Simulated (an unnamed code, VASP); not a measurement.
# Al2O3 (glassy Al2O3): VASP beside the unnamed code

Wanted: the spread between two codes on one cell, functional and k mesh. The cell is taken from a series of runs on this material, whose earlier steps may have relaxed, scaled, displaced or heated it; both programs get it as it stands.

Calculated with the unnamed code; plane waves, with VASP 6.6.1 beside it; PBE.

### 1. Set-up

The cell holds 180 atoms: 72 Al and 108 O. Its edges and angles: a = 12.596 Å, b = 12.596 Å, c = 12.596 Å, α = 90.0°, β = 90.0°, γ = 90.0°. As first built, before any earlier steps moved the atoms or strained the cell (in the runner's words): 180 atoms (72 Al, 108 O) placed at random at 3.05 g/cm^3, melted at 4500 K for 20 ps at fixed volume with the Morse and Coulomb pair potential with partial charges (Pedone, Malavasi, Menziani, Cormack and Segre, J. Phys. Chem. B 110, 11780 (2006)). Quenched from 4500 K to 300 K at 20 K/ps and fixed volume, held 5 ps. The density is a measured one.

### 2. VASP: single point, PBE

With cell and atoms fixed, the geometry can't cause a difference; cores, projectors, grids and the points listed under the comparison can.

Lines of VASP's logs that name or quote its potential files are left out.

File INCAR:

```
SYSTEM = Al2O3
PREC = Accurate
ENCUT = 600
EDIFF = 1E-06
NELM = 120
ISMEAR = 0
SIGMA = 0.01
LREAL = Auto
ALGO = Normal
GGA = PE
NBANDS = 558
LORBIT = 11
LWAVE = .FALSE.
LCHARG = .FALSE.
ISIF = 2
LASPH = .TRUE.
GGA_COMPAT = .FALSE.
EFERMI = MIDGAP
```

File POSCAR:

```
Al2O3
1.0
   12.5958000000      0.0000000000      0.0000000000
    0.0000000000     12.5958000000      0.0000000000
    0.0000000000      0.0000000000     12.5958000000
Al O
72 108
Direct
    0.1080300000      0.3463600000      0.8357000000
    0.6281600000      0.6762000000      0.2410100000
    0.8643000000      0.3584000000      0.7566300000
    0.9271000000      0.4165400000      0.9823000000
    0.4734600000      0.6577300000      0.4037800000
    0.2300700000      0.5712400000      0.7756900000
    0.9506100000      0.8031300000      0.6796300000
    0.3191900000      0.5347700000      0.0121400000
    0.5354200000      0.6603900000      0.9563100000
    0.8138200000      0.5326700000      0.3231500000
    0.2298400000      0.1230400000      0.8163000000
    0.3148400000      0.9292600000      0.1254200000
    0.0034100000      0.1455100000      0.7292400000
    0.1445300000      0.9271700000      0.9578700000
    0.4301700000      0.2456200000      0.7886800000
    0.1153200000      0.4110800000      0.4879900000
    0.4485200000      0.0839700000      0.5331400000
    0.5147300000      0.4090500000      0.9706000000
    0.8136300000      0.5831100000      0.6846300000
    0.9298300000      0.0615900000      0.4855100000
    0.6787300000      0.5361400000      0.8486500000
    0.1076400000      0.6277700000      0.4414200000
    0.6742800000      0.1821600000      0.7745600000
    0.7854600000      0.1580800000      0.5939200000
    0.5545300000      0.8704600000      0.0942200000
    0.6001600000      0.3947900000      0.6949900000
    0.1839400000      0.7608900000      0.6349500000
    0.9140900000      0.9439100000      0.8834600000
    0.8910200000      0.7452600000      0.3588700000
    0.4143400000      0.1517800000      0.1896500000
[... 144 atom lines left out ...]
    0.2054400000      0.8864800000      0.3981200000
    0.8768000000      0.7282400000      0.2213600000
    0.4628600000      0.8443600000      0.2021700000
    0.0101100000      0.0932000000      0.1432900000
    0.0076700000      0.9253700000      0.9933500000
    0.0686700000      0.8374400000      0.6054300000
```

File KPOINTS:

```
Automatic mesh
0
Gamma
1 1 1
0 0 0
```

PAW data sets: Al and O (PBE family, release 64).

The run is started by

```sh
$ export OMP_NUM_THREADS=3
$ mpirun -np 1 vasp_gam
```

Numbers of over 12 decimals in the logs are rounded to 6 here.

Output:

```text
[banner, memory and clock lines left out]
running    1 mpi-ranks, on    1 nodes
[...]
Offloading initialized ...    1 GPUs detected
[...]
LDA part: xc-table for (Slater+PW92), standard interpolation
 POSCAR, INCAR and KPOINTS ok, starting setup
[...]
entering main loop
       N       E                     dE             d eps       ncg     rms          rms(c)
DAV:   1     0.787267732222E+04    0.78727E+04   -0.54675E+05  1132   0.171E+03
DAV:   2    -0.795357676453E+03   -0.86680E+04   -0.83366E+04  1386   0.379E+02
DAV:   3    -0.149913172959E+04   -0.70377E+03   -0.69852E+03  1320   0.112E+02
DAV:   4    -0.151237639776E+04   -0.13245E+02   -0.13189E+02  1304   0.169E+01
[...]
DAV:  17    -0.132232353078E+04    0.64556E-05   -0.11006E-04  1296   0.180E-02    0.129E-02
DAV:  18    -0.132232352989E+04    0.88727E-06   -0.14705E-05  1312   0.717E-03    0.902E-03
DAV:  19    -0.132232352929E+04    0.59882E-06   -0.99335E-06  1296   0.648E-03
   1 F= -.13223235E+04 E0= -.13223235E+04  d E =0.000000E+00
```

Hardware: 1 × NVIDIA H100 80GB HBM3 (shared with other runs) with 1 MPI rank × 3 threads of AMD EPYC 7R13 (Zen 3), shared host.

OUTCAR, selected parts (step 2):

```text
  FREE ENERGIE OF THE ION-ELECTRON SYSTEM (eV)
  ---------------------------------------------------
  free  energy   TOTEN  =     -1322.3235292897 eV

  energy  without entropy=    -1322.3235292897  energy(sigma->0) =    -1322.32352929
```

The run ends at a pressure of 0.28 GPa, with forces up to 0.058 eV/Å.

### 3. The unnamed code: single point, PBE

The unnamed code runs on its PAW soft_1 files.

The same cell, functional and mesh now go to the unnamed code, which takes its cutoff from its data sets.

File input.yaml:

```yaml
crystal:
  lattice:
    - [12.5958, 0.0, 0.0]
    - [0.0, 12.5958, 0.0]
    - [0.0, 0.0, 12.5958]
  atoms:
    - { symbol: Al, position: [0.10803, 0.34636, 0.8357] }
    - { symbol: Al, position: [0.62816, 0.6762, 0.24101] }
    - { symbol: Al, position: [0.8643, 0.3584, 0.75663] }
    - { symbol: Al, position: [0.9271, 0.41654, 0.9823] }
    - { symbol: Al, position: [0.47346, 0.65773, 0.40378] }
    - { symbol: Al, position: [0.23007, 0.57124, 0.77569] }
    - { symbol: Al, position: [0.95061, 0.80313, 0.67963] }
    - { symbol: Al, position: [0.31919, 0.53477, 0.01214] }
    - { symbol: Al, position: [0.53542, 0.66039, 0.95631] }
    - { symbol: Al, position: [0.81382, 0.53267, 0.32315] }
    - { symbol: Al, position: [0.22984, 0.12304, 0.8163] }
    - { symbol: Al, position: [0.31484, 0.92926, 0.12542] }
    - { symbol: Al, position: [0.00341, 0.14551, 0.72924] }
    - { symbol: Al, position: [0.14453, 0.92717, 0.95787] }
    - { symbol: Al, position: [0.43017, 0.24562, 0.78868] }
    - { symbol: Al, position: [0.11532, 0.41108, 0.48799] }
    - { symbol: Al, position: [0.44852, 0.08397, 0.53314] }
    - { symbol: Al, position: [0.51473, 0.40905, 0.9706] }
    - { symbol: Al, position: [0.81363, 0.58311, 0.68463] }
    - { symbol: Al, position: [0.92983, 0.06159, 0.48551] }
    - { symbol: Al, position: [0.67873, 0.53614, 0.84865] }
    - { symbol: Al, position: [0.10764, 0.62777, 0.44142] }
    - { symbol: Al, position: [0.67428, 0.18216, 0.77456] }
    - { symbol: Al, position: [0.78546, 0.15808, 0.59392] }
    - { symbol: Al, position: [0.55453, 0.87046, 0.09422] }
    - { symbol: Al, position: [0.60016, 0.39479, 0.69499] }
    - { symbol: Al, position: [0.18394, 0.76089, 0.63495] }
    - { symbol: Al, position: [0.91409, 0.94391, 0.88346] }
    - { symbol: Al, position: [0.89102, 0.74526, 0.35887] }
    - { symbol: Al, position: [0.41434, 0.15178, 0.18965] }
[... 144 atom lines left out ...]
    - { symbol: O, position: [0.20544, 0.88648, 0.39812] }
    - { symbol: O, position: [0.8768, 0.72824, 0.22136] }
    - { symbol: O, position: [0.46286, 0.84436, 0.20217] }
    - { symbol: O, position: [0.01011, 0.0932, 0.14329] }
    - { symbol: O, position: [0.00767, 0.92537, 0.99335] }
    - { symbol: O, position: [0.06867, 0.83744, 0.60543] }
kpoints:
  mp_grid: { grid: [1, 1, 1] }
hamiltonian:
  xc: pbe
  pseudopotentials: { kind: paw, paw: { folder: soft_1 } }
scf:
  occupations: { method: fixed }
output:
  forces: true
  stress: true
  populations: intrinsic
  dos:
    method: { smearing: { sigma: 0.1 } }
    de: 0.1
    projected: { site_lists: { Al: [Al], O: [O] } }
  eigenvalues: true
```

The run is started by

```sh
$ dft run input.yaml --threads 4 --pin off --max-ram 15872MiB --backend cpu --events-out ev --progress --plain --runs-dir out
```

Output:

```text
Engine: dft, aarch64-unknown-linux-gnu
Pseudopotentials: kind: paw
Pseudopotential: Al, paw, valence charge 3, recommended cutoff 420 eV (normal), soft_1/Al.paw
Pseudopotential: O, paw, valence charge 6, recommended cutoff 420 eV (normal), soft_1/O.paw
Functional definition: PBE
  parameter kappa = 0.804
  parameter beta = 0.066725
  exchange = pbe_x(kappa = kappa, mu = beta*pi^2/3)
  correlation = pbe_c(beta = beta)
Crystal: 180 atoms, lattice volume = 1998.376 Å³
Basis set: ecut = 420 eV, 39127 PW (Γ), exchange–correlation on 180×180×180 points (8 copies of the dense FFT grid, shifted against one another)
Bands: 612, of which v1, the nominal top of the filled ones, is band 432 counted from 1 (431 counted from 0)
Symmetry: 1 space group operations
Space group: P1 (ITA 1), of the structure as read, at distance tolerance 1.3e-4 Å
k-points: 1
Non-local potential: Al, projectors of the file, l = 0: 2, l = 1: 2, l = 2: 1
Non-local potential: O, projectors of the file, l = 0: 2, l = 1: 2, l = 2: 1
PAW form: soft (Blöchl's): semilocal exchange-correlation on the pseudo side does not see the compensation charge
PAW one-centre angular grid: Al, 110 points (default); XC on 64 Gauss nodes
PAW one-centre angular grid: O, 110 points (default); XC on 64 Gauss nodes
Initial density: superposition of atomic densities (chi_scale 0.1, normalization cell, long waves kept (reshape's long-wave potential 0.07 eV rms))
Initial wavefunctions: pseudopotential atomic-orbital guess
Functional: x = pbe(κ = 0.804, μ = 0.219515), c = pbe(β = 0.066725)
SCF iter   1: F=—  HF=-100321.044261 eV  |F-HF|=—  |Δ(HF+E_count)|=         —  Δρ=1.28e-1  dr2=3.38e2  ethr=3.10e-3  ⟨swp⟩=5.0  Hψ=2096  notcnv=0  defer=175
preconditioner: auto → Resta (q_TF=auto, 2.372 Å⁻¹)  ε∞=3.1  [insulator: Δε(μ)=5.400 eV  Ē_g=16.805 eV  n_scr=460 (ndim 8)  ℏωp=24.4 eV  f_vac=0.004  ε∞_Penn≈3.1]
SCF iter   2: F=—  HF=-100232.410068 eV  |F-HF|=—  |Δ(HF+E_count)|=    8.86e1  Δρ=4.56e-2  dr2=2.10e1  ethr=3.10e-3  ⟨swp⟩=3.0  Hψ=1156  notcnv=0  defer=175
SCF iter   3: F=—  HF=-100229.474455 eV  |F-HF|=—  |Δ(HF+E_count)|=    2.94e0  Δρ=2.28e-2  dr2=7.11e0  ethr=2.43e-3  ⟨swp⟩=2.0  Hψ=708  notcnv=0  defer=175
SCF iter   4: F=—  HF=-100229.303522 eV  |F-HF|=—  |Δ(HF+E_count)|=   1.71e-1  Δρ=4.86e-3  dr2=3.66e-1  ethr=8.23e-4  ⟨swp⟩=2.0  Hψ=769  notcnv=0  defer=177
SCF iter   5: F=—  HF=-100229.280471 eV  |F-HF|=—  |Δ(HF+E_count)|=   2.31e-2  Δρ=1.58e-3  dr2=4.31e-2  ethr=4.24e-5  ⟨swp⟩=2.0  Hψ=1044  notcnv=0  defer=178
SCF iter   6: F=—  HF=-100229.322704 eV  |F-HF|=—  |Δ(HF+E_count)|=   4.22e-2  Δρ=5.27e-4  dr2=5.34e-3  ethr=4.99e-6  ⟨swp⟩=3.0  Hψ=781  notcnv=0  defer=178
SCF iter   7: F=—  HF=-100229.327634 eV  |F-HF|=—  |Δ(HF+E_count)|=   4.93e-3  Δρ=3.36e-4  dr2=1.74e-3  ethr=6.18e-7  ⟨swp⟩=2.0  Hψ=873  notcnv=0  defer=178
SCF iter   8: F=—  HF=-100229.327748 eV  |F-HF|=—  |Δ(HF+E_count)|=   1.14e-4  Δρ=6.15e-5  dr2=7.09e-5  ethr=2.02e-7  ⟨swp⟩=2.0  Hψ=863  notcnv=0  defer=178
SCF iter   9: F=—  HF=-100229.328379 eV  |F-HF|=—  |Δ(HF+E_count)|=   6.30e-4  Δρ=3.79e-5  dr2=2.18e-5  ethr=8.20e-9  ⟨swp⟩=2.0  Hψ=871  notcnv=0  defer=173
SCF iter  10: F=—  HF=-100229.328380 eV  |F-HF|=—  |Δ(HF+E_count)|=   1.75e-6  Δρ=1.25e-5  dr2=2.73e-6  ethr=2.52e-9  ⟨swp⟩=2.0  Hψ=869  notcnv=0  defer=174
SCF iter  11: F=—  HF=-100229.328382 eV  |F-HF|=—  |Δ(HF+E_count)|=   1.57e-6  Δρ=3.07e-6  dr2=2.48e-7  ethr=3.16e-10  ⟨swp⟩=2.0  Hψ=849  notcnv=0  defer=174
SCF iter  12: F=—  HF=-100229.328382 eV  |F-HF|=—  |Δ(HF+E_count)|=   4.13e-7  Δρ=2.80e-6  dr2=1.19e-7  ethr=1.16e-11  ⟨swp⟩=19.0  Hψ=4077  notcnv=0
SCF iter  13: F=-100229.328382 eV  HF=-100229.328382 eV  |F-HF|=1.44e-9  |Δ(HF+E_count)|=   1.27e-8  Δρ=6.89e-7  dr2=7.57e-9  ethr=1.16e-11  ⟨swp⟩=5.0  Hψ=1707  notcnv=0
SCF 1 converged in 13 iterations: F = -100229.328382 eV  dr2 = 7.57e-9
  greatest PAW one-centre occupation: 0.863 electrons in one spin orbital (limit 2), on the O atom at site 170 (counted from 0), in its partial waves of l = 0
SCF converged after 13 iterations
Free energy (F): -100229.328382 eV
Harris-Foulkes:  -100229.328382 eV  (|F-HF|=1.44e-9)
Internal energy: -100229.328382 eV  (E = F + TS)
E sigma→0 (E₀):  -100229.328382 eV
Fermi energy:    5.153907 eV
--- Per-component energies (eV) ---
  E_band       = -1448.988014
  E_kinetic    = 20300.888919
  E_local      = -46603.125652  (includes V_loc(G=0)·N_el)
  E_nonlocal   = 6349.531128
  E_hartree    = 17823.241994
  E_xc         = -10568.809081
  E_vxc        = -12127.637804  (∫ρ·V_xc dr)
  E_paw        = -51441.246935  (= ΣΔE_a)
  E_vpaw       = -5015.217777  (= ΣTr[D̂ρ^β])
  E_aug_tail   = 0.084850  (compensation charges beyond the density's cutoff)
  E_ewald      = -36089.893605
  E_smearing   = -0.000000  (= −TS)
  E_closure    = -0.000000  (closes the sum)
  Σ components = -100229.328382   (vs F -100229.328382, Δ=0.00e0)
[...]
--- intrinsic populations: 180 sites ---
  site symbol       q [e]
     0     Al      1.6219
     1     Al      1.6510
     2     Al      1.6627
     3     Al      1.6452
     4     Al      1.7065
     5     Al      1.6938
     6     Al      1.6467
     7     Al      1.6654
     8     Al      1.6884
     9     Al      1.6387
    10     Al      1.6531
    11     Al      1.6904
    12     Al      1.6450
    13     Al      1.6550
    14     Al      1.6644
    15     Al      1.6765
    16     Al      1.6567
    17     Al      1.6618
    18     Al      1.6693
    19     Al      1.6355
    20     Al      1.7163
    21     Al      1.6534
    22     Al      1.6338
    23     Al      1.6652
[...]
172      O      6.8876
   173      O      6.8604
   174      O      6.8649
   175      O      6.9010
   176      O      6.8508
   177      O      6.9007
   178      O      6.9048
   179      O      6.9020
  spilling = -0.000000 (of n_electrons = 864.000000)
```

Wall time 74 s (4 threads of Arm Neoverse V1, shared host); peak memory 3.1 GiB.

Reading the cycles: dr2 is the Hartree energy of the density residual (eV), the measure of convergence; HF is the Harris–Foulkes estimate of the energy, which meets the free energy F at convergence.

### 4. Side by side

Known differences besides the potentials themselves: fixed occupations in the unnamed code, narrow Gaussian smearing in VASP; the cutoff is 420 eV in the unnamed code and 600 eV in VASP (PREC = Accurate, projectors in real space). Total energies have different zeros and are not compared.

The two programs side by side:

```
              quantity  unnamed  VASP  difference
        pressure (GPa)    0.59   0.28       +0.32
gap on the k mesh (eV)   3.406  3.392      +0.014
```

The largest component of a force difference here is 24 meV/Å. A gap on the mesh is an upper bound, since the band edges may lie between its points.

### 5. Summary of results

| Property | Result |
| --- | --- |
| difference in gap on the k mesh (single point, PBE) | 0.014 eV |
| r.m.s. force difference (single point, PBE) | 7.6 meV/Å |

What this shows: The r.m.s. force difference is 7.6 meV/Å (single point, PBE), within the 12 meV/Å picked in this series as the mark of a large difference. Such differences can come from data sets, numerical settings and the points named under the comparisons, not from the functional's error against experiment.

[Lines on the potential files, build, host, timing and source positions are cut from VASP's logs without a mark.]

[Logs are printed without paths, hosts, clocks, repeated set-up lines and the standing remarks that a program may print on its own settings, such as how far it seeks lower states.]

[Hosts, paths, dates, database ids (printed as entryN), source tags and the programs' standing remarks are cut or masked in the printed files.]

[VASP runs that did not converge can be left out without a line of their own.]
